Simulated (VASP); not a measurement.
# WSe2 in VASP: single point with PBEsol

Aim: the single point of WSe2 with PBEsol.

All numbers are computed with VASP 6.6.1; they aren't measurements. Logs are shortened: lines on timing, memory, paths and dates and some standing lists are left out, and cuts for length are marked.

## 1. The cell of the first run

The cell holds a slab with vacuum, 9 atoms: a = 3.234 Å, b = 3.234 Å, c = 54.800 Å, α = 90.00°, β = 90.00°, γ = 120.00°.

## 2. Single point, PBEsol

INCAR reads:

```
PREC     = Accurate       # precision mode
ENCUT    = 520            # plane-wave cutoff, eV
EDIFF    = 1E-6           # SCF threshold, eV
ISMEAR   = 0              # smearing method
SIGMA    = 0.01           # smearing width, eV
LREAL    = F              # projectors in reciprocal space
LASPH    = T              # aspherical terms in the spheres
NELM     = 100            # most SCF steps
ALGO     = Normal         # electronic algorithm
ISIF     = 2              # what is computed and relaxed
LWAVE    = F              # write WAVECAR
LCHARG   = F              # write CHGCAR
LDIPOL   = T            
IDIPOL   = 3            
DIPOL    = 0.5 0.5 0.500
GGA      = PS             # functional
NBANDS   = 49             # bands
LUSENCCL = F
```

KPOINTS reads:

```
regular mesh
0
Gamma
  6 6 1
```

POSCAR reads:

```
WSe2
1.0
    3.2337893724      0.0000000000      0.0000000000
   -1.6168946862      2.8005437470      0.0000000000
    0.0000000000      0.0000000000     54.8000000000
Se W
6 3
Direct
    0.3333333333      0.6666666667      0.3559884775
    0.3333333333      0.6666666667      0.4173668767
    0.6666666667      0.3333333333      0.4693430122
    0.6666666667      0.3333333333      0.5306569878
    0.3333333333      0.6666666667      0.5826331233
    0.3333333333      0.6666666667      0.6440115225
    0.6666666667      0.3333333333      0.3866714842
    0.3333333333      0.6666666667      0.5000000000
    0.6666666667      0.3333333333      0.6133285158
```

Potentials or basis: VASP PAW PBE potentials, release 64 (Se, W_sv).

Started as:

```console
$ cat potpaw_PBE.64/Se/POTCAR potpaw_PBE.64/W_sv/POTCAR > POTCAR
$ mpirun -np 1 vasp_std > vasp.out
```

OUTCAR:

```text
PREC = Accurate
   ENCUT = 520
   EDIFF = 1E-6
   ISMEAR = 0
   LREAL = F
   LASPH = T
   NELM = 100
   ISIF = 2
   GGA = PS

 ion  position               nearest neighbor table
   1  0.333  0.667  0.356-   7 2.51   7 2.51   7 2.51
   2  0.333  0.667  0.417-   7 2.51   7 2.51   7 2.51
   3  0.667  0.333  0.469-   8 2.51   8 2.51   8 2.51
   4  0.667  0.333  0.531-   8 2.51   8 2.51   8 2.51
   5  0.333  0.667  0.583-   9 2.51   9 2.51   9 2.51
   6  0.333  0.667  0.644-   9 2.51   9 2.51   9 2.51
   7  0.667  0.333  0.387-   1 2.51   1 2.51   1 2.51   2 2.51   2 2.51   2 2.51
   8  0.333  0.667  0.500-   3 2.51   4 2.51   3 2.51   4 2.51   3 2.51   4 2.51
   9  0.667  0.333  0.613-   6 2.51   6 2.51   6 2.51   5 2.51   5 2.51   5 2.51

  LATTYP: Found a hexagonal cell.
 ALAT       =     3.2337893724
 C/A-ratio  =    16.9460634844

  Lattice vectors:

 A1 = (   3.2337893724,   0.0000000000,   0.0000000000)
 A2 = (  -1.6168946862,   2.8005437470,   0.0000000000)
 A3 = (   0.0000000000,   0.0000000000,  54.8000000000)

Analysis of symmetry for initial positions (statically):
=====================================================================
 Subroutine PRICEL returns:
 Original cell was already a primitive cell.

 Routine SETGRP: Setting up the symmetry group for a
 hexagonal supercell.

 Subroutine GETGRP returns: Found 12 space group operations
 (whereof 12 operations were pure point group operations)
 out of a pool of 24 trial point group operations.

The static configuration has the point symmetry D_3h.

Analysis of symmetry for dynamics (positions and initial velocities):
=====================================================================
 Subroutine PRICEL returns:
 Original cell was already a primitive cell.

 Routine SETGRP: Setting up the symmetry group for a
 hexagonal supercell.

 Subroutine GETGRP returns: Found 12 space group operations
 (whereof 12 operations were pure point group operations)
 out of a pool of 24 trial point group operations.

The dynamic configuration has the point symmetry D_3h.

 Subroutine INISYM returns: Found 12 space group operations
 (whereof 12 operations are pure point group operations),
 and found     1 'primitive' translations

[... 97 lines left out ...]
   ISYM   =      2    0-nonsym 1-usesym 2-fastsym
   POTIM  = 0.5000    time-step for ionic-motion
   TEBEG  =    0.0;   TEEND  =   0.0 temperature during run
   PSTRESS=    0.0 pullay stress
   NELECT =      78.0000    total number of electrons
   NUPDOWN=      -1.0000    fix difference up-down
   EMIN   =  10.00;   EMAX   =-10.00  energy-range for DOS
   EFERMI =   0.00;   METHOD = LEGACY
   ISMEAR =     0;   SIGMA  =   0.01  broadening in eV -4-tet -1-fermi 0-gaus
   EFERMI_NEDOS =   21; number of points for ismear=-14 and -15
   IALGO  =     38    algorithm
   IMIX   =      4    mixing-type and parameters
     AMIX     =   0.40;   BMIX     =  1.00
     AMIX_MAG =   1.60;   BMIX_MAG =  1.00
  volume/ion in A,a.u.               =      55.14       372.12
  Fermi-wavevector in a.u.,A,eV,Ry     =   0.883476  1.669528 10.619756  0.780530
  Thomas-Fermi vector in A             =   2.004247
   LORBIT       =      0    0 simple, 1 ext, 2 COOP (PROOUT), +10 PAW based schemes
   GGA     = PS    functional components
   LHFCALC =     F    Hartree Fock is set to
   AEXX    =    0.0000 exact exchange contribution
   IVDW    =     0    specifies the selected vdW correction
   LEPSILON=     F    determine dielectric tensor
   LRPA    =     F    only Hartree local field effects (RPA)
 non-spin polarized calculation
 Gauss-broadening in eV      SIGMA  =   0.01
  energy-cutoff  :      520.00
  volume of cell :      496.29
 maximum number of plane-waves:     13542
   NGX = 13   NGY = 13   NGZ =203

 number of electron      78.0000015 magnetization

 dipolmoment           0.000000      0.000000      0.000000 electrons x Angstroem

 Free energy of the ion-electron system (eV)
  ---------------------------------------------------
  ext. energy  EPLUGINS =         0.00000000
  ---------------------------------------------------
  free energy    TOTEN  =       -69.66102514 eV

  energy without entropy =      -69.66102514  energy(sigma->0) =      -69.66102514

 E-fermi :  -0.5472     XC(G=0):  -4.1058

 val. band max:       -0.7407227654   @ k =   0.0000   0.0000   0.0000
 cond. band min:       0.1819694114   @ k =   0.1667   0.1667   0.0000
 fundamental gap:      0.9226921768
 Fermi energy:        -0.5472490835

 k-point     1 :       0.0000    0.0000    0.0000
  band No.  band energies     occupation
      1     -74.9850      2.00000
      2     -74.9817      2.00000
      3     -74.9817      2.00000
      4     -39.2831      2.00000
      5     -39.2797      2.00000
      6     -39.2797      2.00000
[... 353 lines left out ...]
     48       2.5697      0.00000
     49       3.8199      0.00000

------------------------ aborting loop because EDIFF is reached ----------------------------------------

 vacuum level on the upper side and lower side of the slab       (xc-potential included)        -0.114        -0.114

  FORCE on cell =-STRESS in cart. coord.  units (eV):
  Direction    XX          YY          ZZ          XY          YZ          ZX
  --------------------------------------------------------------------------------------
  -------------------------------------------------------------------------------------
  Total        4.2461014      4.2461014      3.6901597      0.0000000      0.0000000     -0.0000000
  in kB       13.7077537     13.7077537     11.9129986      0.0000000      0.0000000     -0.0000000
  external PRESSURE =      13.1095020 kB  Pullay stress =       0.0000000 kB

 VOLUME and BASIS-vectors are now :
 -----------------------------------------------------------------------------
  energy-cutoff  :      520.00
  volume of cell :      496.29
      direct lattice vectors                 reciprocal lattice vectors
     3.233789372  0.000000000  0.000000000     0.309234735  0.178536758 -0.000000000
    -1.616894686  2.800543747  0.000000000     0.000000000  0.357073515  0.000000000
     0.000000000  0.000000000 54.800000000     0.000000000 -0.000000000  0.018248175

 POSITION                                       TOTAL-FORCE (eV/Angst)
 -----------------------------------------------------------------------------------
     -0.00000      1.86703     19.50817         0.000000      0.000000     -0.157327
     -0.00000      1.86703     22.87170         0.000000     -0.000000      0.021345
      1.61689      0.93351     25.72000         0.000000     -0.000000     -0.052050
      1.61689      0.93351     29.08000         0.000000     -0.000000      0.052050
     -0.00000      1.86703     31.92830         0.000000     -0.000000     -0.021345
     -0.00000      1.86703     35.29183         0.000000     -0.000000      0.157327
      1.61689      0.93351     21.18960         0.000000     -0.000000     -0.101386
     -0.00000      1.86703     27.40000        -0.000000      0.000000      0.000000
      1.61689      0.93351     33.61040        -0.000000     -0.000000      0.101386
 -----------------------------------------------------------------------------------
    total drift:                               -0.000000      0.000000      0.000000

  FREE ENERGIE OF THE ION-ELECTRON SYSTEM (eV)
  ---------------------------------------------------
  free  energy   TOTEN  =       -69.6610251389 eV

  energy  without entropy=      -69.6610251389  energy(sigma->0) =      -69.66102514

 vacuum level on the upper side and lower side of the slab         3.901         3.901
```

OSZICAR:

```text
N       E                     dE             d eps       ncg     rms          rms(c)
[... 15 lines left out ...]
DAV:  16    -0.696608183804E+02   -0.17636E-03   -0.35477E-05   764   0.169E-02    0.449E-03
DAV:  17    -0.696608946735E+02   -0.76293E-04   -0.47467E-06   716   0.724E-03    0.381E-03
DAV:  18    -0.696609469880E+02   -0.52314E-04   -0.17790E-06   628   0.476E-03    0.206E-03
DAV:  19    -0.696609902124E+02   -0.43224E-04   -0.12624E-06   612   0.257E-03    0.982E-04
DAV:  20    -0.696610136501E+02   -0.23438E-04   -0.57917E-07   580   0.157E-03    0.573E-04
DAV:  21    -0.696610180347E+02   -0.43846E-05   -0.45185E-08   516   0.527E-04    0.322E-04
DAV:  22    -0.696610244452E+02   -0.64105E-05   -0.12845E-07   516   0.526E-04    0.196E-04
DAV:  23    -0.696610251389E+02   -0.69375E-06   -0.11841E-08   460   0.230E-04
   1 F= -.69661025E+02 E0= -.69661025E+02  d E =-.426312-166
```

It took 76 s on 1 × NVIDIA H100 80GB with 1 thread of AMD EPYC 7R13 (Zen 3), shared host; peak memory 1.6 GiB.

What came out:

```yaml
Free_energy: -69.6610 eV
Largest_force: 0.157 eV/Å
Band_gap_on_the_k_mesh: 0.92 eV (least direct gap 1.71 eV)
```

Forces in eV/Å, atoms in the order of the input:
```
Se   0.000  0.000 -0.157
Se   0.000  0.000  0.021
Se   0.000  0.000 -0.052
Se   0.000  0.000  0.052
Se   0.000  0.000 -0.021
Se   0.000  0.000  0.157
W    0.000  0.000 -0.101
W    0.000  0.000  0.000
W    0.000  0.000  0.101
```

Caveat: the PAW data sets were made with another functional, which shifts forces and pressure a little; spin-orbit coupling is left out, which moves the levels of the heavy elements.
